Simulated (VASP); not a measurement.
A run of VASP 6.6.1:

File POSCAR:

```
TiRe
1.0
    3.1034769887      0.0000000000      0.0000000000
    0.0000000000      3.1034769887      0.0000000000
    0.0000000000      0.0000000000      3.1034769887
Ti Re
1 1
Direct
    0.5000000000      0.5000000000      0.5000000000
    0.0000000000      0.0000000000      0.0000000000
```

File INCAR.step1:

```
SYSTEM = TiRe
  ALGO = Normal
  EDIFF = 1E-4
  ENCUT = 520
  GGA = PE
  ISMEAR = 0
  LASPH = .True.
  LCHARG = .False.
  LREAL = .False.
  LWAVE = .True.
  NBANDS = 16
  NELM = 100
  PREC = Accurate
  SIGMA = 0.1
```

Contents of INCAR.step2:

```
SYSTEM = TiRe
  ALGO = Normal
  EDIFF = 1E-7
  ENCUT = 520
  ISIF = 2
  ISMEAR = 0
  ISTART = 1
  LASPH = .True.
  LCHARG = .False.
  LMIXTAU = .True.
  LREAL = .False.
  LWAVE = .False.
  METAGGA = R2SCAN
  NBANDS = 16
  NELM = 100
  PREC = Accurate
  SIGMA = 0.1
```

Contents of KPOINTS:

```
k-points
0
Gamma
  14 14 14
  0 0 0
```

Potentials or basis: VASP PAW PBE potentials, release 64 (Ti_sv, Re).

Launch:

```console
$ cat potpaw_PBE.64/Ti_sv/POTCAR potpaw_PBE.64/Re/POTCAR > POTCAR
$ cp INCAR.step1 INCAR
$ mpirun -np 1 vasp_std > vasp.out
$ cp INCAR.step2 INCAR
$ mpirun -np 1 vasp_std > vasp.out
```

Hardware: 1 thread of Intel(R) Xeon(R) 6975P-C (Granite Rapids), on a shared host.

Task: Estimate the wall time of this run.

Result: Wall time 61 s on 1 thread of Intel(R) Xeon(R) 6975P-C (Granite Rapids), on a shared host, peak memory 0.19 GiB. Counts: scf iterations 12, k points 120.
